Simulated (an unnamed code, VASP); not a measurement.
# Cross-check of PW (Pnma) between VASP and the unnamed code, part 2 of 2

One calculation is typed for both programs; each brings its own data sets. How far apart do they land? The cell is taken from a series of runs on this material, whose earlier steps may have relaxed, scaled, displaced or heated it; both programs get it as it stands.

VASP 6.6.1 and the unnamed code.

So far: Starting point; the unnamed code: relaxation of cell and atoms, r2SCAN.

## Step 3: VASP: relaxation of cell and atoms, r2SCAN

Level of this step: r2SCAN; plane waves and PAW (P, W) (VASP).

The same cell, functional, mesh and smearing now go to VASP, with its own data sets.

Lines of VASP's logs that name or quote its potential files are left out.

INCAR reads:

```
SYSTEM = PW
PREC = Accurate
ENCUT = 660
EDIFF = 1E-07
NELM = 120
ISMEAR = -1
SIGMA = 0.05
LREAL = .FALSE.
ALGO = Normal
METAGGA = R2SCAN
LASPH = .TRUE.
NBANDS = 30
LORBIT = 11
LWAVE = .FALSE.
LCHARG = .FALSE.
ISIF = 3
IBRION = 2
NSW = 80
EDIFFG = -0.005
GGA_COMPAT = .FALSE.
NELMIN = 4
LMIXTAU = .TRUE.
KPAR = 2
```

POSCAR reads:

```
PW
1.0
    5.7417060000      0.0000000000      0.0000000000
    0.0000000000      3.2706220000      0.0000000000
    0.0000000000      0.0000000000      6.2033080000
P W
4 4
Direct
    0.3143764240      0.7499998471      0.5678404168
    0.6856235760      0.2499998471      0.4321595832
    0.8143765982      0.7499998471      0.9321595832
    0.1856235760      0.2499998471      0.0678404168
    0.9862927499      0.7499998471      0.3127776341
    0.4862925758      0.7499998471      0.1872223659
    0.5137074242      0.2499998471      0.8127776341
    0.0137074242      0.2499998471      0.6872223659
```

KPOINTS reads:

```
Automatic mesh
0
Gamma
7 12 6
0 0 0
```

The projector-augmented-wave data sets are P and W (PBE family, release 64).

The run is started by

```sh
> mpirun -np 2 vasp_std
```

Numbers of over 12 decimals in the logs are rounded to 6 here.

The log of the run:

```text
[banner, memory and clock lines left out]
running    2 mpi-ranks, on    1 nodes
 distrk:  each k-point on    1 cores,    2 groups
 distr:  one band on    1 cores,    1 groups

 POSCAR found type information on POSCAR P W
 POSCAR found :  2 types and       8 ions
|                                                                             |
|               ----> ADVICE to this user running VASP <----                  |
|                                                                             |
|     You enforced a specific xc type in the INCAR file but a different       |
|     [... a line on the potential file left out ...]
|     I HOPE YOU KNOW WHAT YOU ARE DOING!                                     |
|                                                                             |

 LDA part: xc-table for (None), standard interpolation
 POSCAR, INCAR and KPOINTS ok, starting setup
 FFT: planning ... GRIDC
 FFT: planning ... GRID_SOFT
 FFT: planning ... GRID
 WAVECAR not read
 entering main loop
       N       E                     dE             d eps       ncg     rms          rms(c)
DAV:   1     0.588060145129E+02    0.58806E+02   -0.23515E+04  6720   0.167E+03
DAV:   2    -0.222704997850E+03   -0.28151E+03   -0.26759E+03  7726   0.355E+02
DAV:   3    -0.248495157898E+03   -0.25790E+02   -0.24671E+02  9632   0.815E+01
DAV:   4    -0.249307761009E+03   -0.81260E+00   -0.79905E+00  9060   0.150E+01
DAV:   5    -0.249326973457E+03   -0.19212E-01   -0.19109E-01  8996   0.226E+00    0.447E+01
DAV:   6    -0.246120062968E+03    0.32069E+01   -0.94246E+00  9356   0.125E+01    0.229E+01
DAV:   7    -0.242891780741E+03    0.32283E+01   -0.39962E+00  7954   0.951E+00    0.588E+00
DAV:   8    -0.244820985233E+03   -0.19292E+01   -0.19011E+00  7728   0.681E+00    0.167E+00
DAV:   9    -0.244875484810E+03   -0.54500E-01   -0.13426E-01  8358   0.227E+00    0.591E-01
DAV:  10    -0.244873176227E+03    0.23086E-02   -0.33701E-02  8028   0.116E+00    0.453E-01
DAV:  11    -0.244884152103E+03   -0.10976E-01   -0.19716E-02  7874   0.925E-01    0.178E-01
DAV:  12    -0.244883570619E+03    0.58148E-03   -0.10742E-02  7760   0.713E-01    0.779E-02
DAV:  13    -0.244888211359E+03   -0.46407E-02   -0.28288E-03  7872   0.350E-01    0.465E-02
DAV:  14    -0.244887826746E+03    0.38461E-03   -0.53698E-04  8604   0.135E-01    0.248E-02
DAV:  15    -0.244888247314E+03   -0.42057E-03   -0.18087E-04  8044   0.846E-02    0.150E-02
DAV:  16    -0.244888283246E+03   -0.35932E-04   -0.17914E-05  8962   0.288E-02    0.778E-03
DAV:  17    -0.244888295358E+03   -0.12112E-04   -0.13375E-05  8076   0.228E-02    0.361E-03
DAV:  18    -0.244888296730E+03   -0.13716E-05   -0.13715E-06  8020   0.825E-03    0.171E-03
DAV:  19    -0.244888296765E+03   -0.35348E-07   -0.14229E-07  5158   0.339E-03
   1 F= -.24488830E+03 E0= -.24487606E+03  d E =-.244888E+03
[... from here on, the cycles between the ionic steps are left out ...]
   2 F= -.24487509E+03 E0= -.24486313E+03  d E =0.132038E-01
   3 F= -.24489121E+03 E0= -.24487905E+03  d E =-.291017E-02
   4 F= -.24489121E+03 E0= -.24487905E+03  d E =-.290886E-02
   5 F= -.24489173E+03 E0= -.24487956E+03  d E =-.524612E-03
   6 F= -.24489180E+03 E0= -.24487962E+03  d E =-.591958E-03
   7 F= -.24489204E+03 E0= -.24487987E+03  d E =-.244724E-03
   8 F= -.24489206E+03 E0= -.24487988E+03  d E =-.259893E-03
   9 F= -.24489206E+03 E0= -.24487989E+03  d E =-.260465E-03
  10 F= -.24489204E+03 E0= -.24487986E+03  d E =0.149792E-04
  11 F= -.24489207E+03 E0= -.24487989E+03  d E =-.705781E-05
  12 F= -.24489207E+03 E0= -.24487989E+03  d E =-.696664E-05
 curvature:  -0.23 expect dE=-0.478E-05 dE for cont linesearch -0.110E-07
 trial: gam= 0.45576 g(F)=  0.816E-05 g(S)=  0.126E-04 ort =-0.155E-05 (trialstep = 0.910E+00)
 search vector abs. value=  0.297E-04
 bond charge predicted
       N       E                     dE             d eps       ncg     rms          rms(c)
DAV:   1    -0.244892073461E+03   -0.84669E-05   -0.12750E-03  6756   0.173E-01    0.136E-02
DAV:   2    -0.244892074963E+03   -0.15017E-05   -0.27260E-05  9110   0.286E-02    0.932E-03
DAV:   3    -0.244892075438E+03   -0.47486E-06   -0.27804E-06  8268   0.902E-03    0.371E-03
DAV:   4    -0.244892075839E+03   -0.40158E-06   -0.72801E-07  8596   0.490E-03    0.142E-03
DAV:   5    -0.244892076048E+03   -0.20878E-06   -0.21110E-07  5004   0.312E-03    0.944E-04
DAV:   6    -0.244892076143E+03   -0.94809E-07   -0.35190E-08  4356   0.137E-03
  13 F= -.24489208E+03 E0= -.24487990E+03  d E =-.111318E-04
 trial-energy change:   -0.000011  1 .order   -0.000009   -0.000018   -0.000000
 step:   0.9214(harm=  0.9287)  dis= 0.00029  next Energy=  -244.892076 (dE=-0.111E-04)
 reached required accuracy - stopping structural energy minimisation
```

Parts of OUTCAR (step 3):

```text
ion  position               nearest neighbor table
   1  0.314  0.750  0.568-   5 2.46   8 2.49   8 2.49   7 2.51   7 2.51   6 2.56   2 2.82   2 2.82

  LATTYP: Found a simple orthorhombic cell.
 ALAT       =     3.2706220000
 B/A-ratio  =     1.7555394662
 C/A-ratio  =     1.8966753113

 Subroutine GETGRP returns: Found  8 space group operations
 (whereof  2 operations were pure point group operations)

The static configuration has the point symmetry S_2 .
 The point group associated with its full space group is D_2h.

 Found    112 irreducible k-points:

   k-points           NKPTS =    112   k-points in BZ     NKDIM =    112   number of bands    NBANDS=     30

   dimension x,y,z NGX =    48 NGY =   28 NGZ =   54
   dimension x,y,z NGXF=    96 NGYF=   56 NGZF=  108

   ENCUT  =  660.0 eV  48.51 Ry    6.96 a.u.  12.03  6.85 12.99*2*pi/ulx,y,z

   NELECT =      44.0000    total number of electrons

 k-points in reciprocal lattice and weights: Automatic mesh
   0.00000000  0.00000000  0.00000000       0.002
   0.14285714  0.00000000  0.00000000       0.004
   0.28571429  0.00000000  0.00000000       0.004
   0.42857143  0.00000000  0.00000000       0.004
   0.00000000  0.08333333  0.00000000       0.004
   0.14285714  0.08333333  0.00000000       0.008
   0.28571429  0.08333333  0.00000000       0.008
   0.42857143  0.08333333  0.00000000       0.008
   0.00000000  0.16666667  0.00000000       0.004
[...]
0.28571429  0.50000000  0.50000000       0.004
   0.42857143  0.50000000  0.50000000       0.004

 average (electrostatic) potential at core
       1 -82.9948       2 -82.9948       3 -82.9948       4 -82.9948       5 -42.1363
       6 -42.1363       7 -42.1363       8 -42.1364

 E-fermi :   9.4014

 k-point     1 :       0.0000    0.0000    0.0000
  band No.  band energies     occupation
    ...
     19       8.1443      2.00000
     20       8.4276      2.00000
     21       8.4695      2.00000
     22       8.6123      2.00000
     23       8.8162      1.99998
     24       9.8712      0.00017
     25      10.2347      0.00000
     26      10.6036      0.00000
     27      10.8307      0.00000
     28      11.0700      0.00000
    ...

 k-point     2 :       0.1429    0.0000    0.0000
  band No.  band energies     occupation
    ...
     19       7.9570      2.00000
     20       8.2904      2.00000
     21       8.4099      2.00000
     22       8.9627      1.99969
     23       9.0711      1.99730
     24       9.8998      0.00009
     25      10.1029      0.00000
     26      10.6205      0.00000
     27      10.8690      0.00000
     28      11.1584      0.00000
    ...

 k-point     3 :       0.2857    0.0000    0.0000
  band No.  band energies     occupation
    ...
     19       8.1329      2.00000
     20       8.1772      2.00000
     21       8.3087      2.00000
     22       9.1157      1.99342
     23       9.3847      1.16544
     24      10.0970      0.00000
     25      10.4777      0.00000
     26      10.5885      0.00000
     27      10.9740      0.00000
     28      11.2702      0.00000
    ...

  Total        0.0045440     -0.0063384     -0.0036485      0.0000000      0.0000000      0.0000000
  in kB        0.0629096     -0.0877517     -0.0505116      0.0000000      0.0000000      0.0000000
  external PRESSURE =      -0.0251179 kB  Pullay stress =       0.0000000 kB

  energy-cutoff  :      660.00
  volume of cell :      115.73
      direct lattice vectors                 reciprocal lattice vectors
     5.725249088 -0.000000000  0.000000000     0.174664890  0.000000000  0.000000000
    -0.000000000  3.260050085  0.000000000     0.000000000  0.306743754  0.000000000
     0.000000000  0.000000000  6.200329765     0.000000000  0.000000000  0.161281744

 POSITION                                       TOTAL-FORCE (eV/Angst)
 -----------------------------------------------------------------------------------
      1.80549      2.44504      3.51705         0.001651     -0.000000      0.002499
      3.91976      0.81501      2.68328        -0.001651      0.000000     -0.002499
      4.66811      2.44504      5.78344         0.001651     -0.000000     -0.002499
      1.05714      0.81501      0.41689        -0.001651      0.000000      0.002499
      5.64596      2.44504      1.93866        -0.001036      0.000000     -0.002076
      2.78333      2.44504      1.16150        -0.001036      0.000000      0.002076
      2.94192      0.81501      5.03883         0.001036     -0.000000     -0.002076
      0.07929      0.81501      4.26167         0.001036     -0.000000      0.002076
 -----------------------------------------------------------------------------------
    total drift:                               -0.000131     -0.000003      0.000103

  FREE ENERGIE OF THE ION-ELECTRON SYSTEM (eV)
  ---------------------------------------------------
  free  energy   TOTEN  =      -244.8920761431 eV

  energy  without entropy=     -244.8677327102  energy(sigma->0) =     -244.87990443

 reached required accuracy - stopping structural energy minimisation

 total charge
# of ion       s       p       d       tot
------------------------------------------
    1        0.996   1.514   0.000   2.510
    2        0.996   1.514   0.000   2.510
    3        0.996   1.514   0.000   2.510
    4        0.996   1.514   0.000   2.510
    5        0.555   0.703   4.370   5.629
    6        0.555   0.703   4.370   5.629
    7        0.555   0.703   4.370   5.629
    8        0.555   0.703   4.370   5.629
--------------------------------------------------
tot          6.207   8.868  17.480  32.555

[... 3 further parts left out ...]
```

The data set W keeps the semicore shell frozen, which is cheaper and a little less accurate.

## Step 4: Comparison

Known differences besides the potentials themselves: VASP keeps PBE cores, the unnamed code makes them for the functional; the data sets hold 76 valence electrons in the unnamed code (on its PAW soft_1 files) and 44 in VASP; the cutoff is 500 eV in the unnamed code and 660 eV in VASP; the unnamed code adds a Pulay correction to the stress that steers its cell, VASP none. Total energies have different zeros and are not compared.

Compared:

```
                                         quantity  unnamed   VASP  difference
                                      volume (Å³)  116.40  115.73     +0.58 %
edge a after relaxation, in the typed setting (Å)   5.739   5.725     +0.25 %
edge b after relaxation, in the typed setting (Å)   3.267   3.260     +0.21 %
edge c after relaxation, in the typed setting (Å)   6.207   6.200     +0.12 %
```

## Step 5: Results

* difference in volume (relaxation of cell and atoms, r2SCAN): 0.58 %

In words: The difference in volume is 0.58 % (relaxation of cell and atoms, r2SCAN), within the 1.2 % picked in this series as the mark of a large difference, as far as the stopping tolerances let one tell. The data sets hold unlike numbers of valence electrons (76 in the unnamed code and 44 in VASP), so part of the differences may come from the potentials. How closely two codes agree says nothing of how well the functional describes the real material.

[Lines on the potential files, build, host, timing and source positions are cut from VASP's logs without a mark.]

[Logs are printed without paths, hosts, clocks, repeated set-up lines and the standing remarks that a program may print on its own settings, such as how far it seeks lower states.]

[Hosts, paths, dates, database ids (printed as entryN), source tags and the programs' standing remarks are cut or masked in the printed files.]

[VASP runs that did not converge can be left out without a line of their own.]
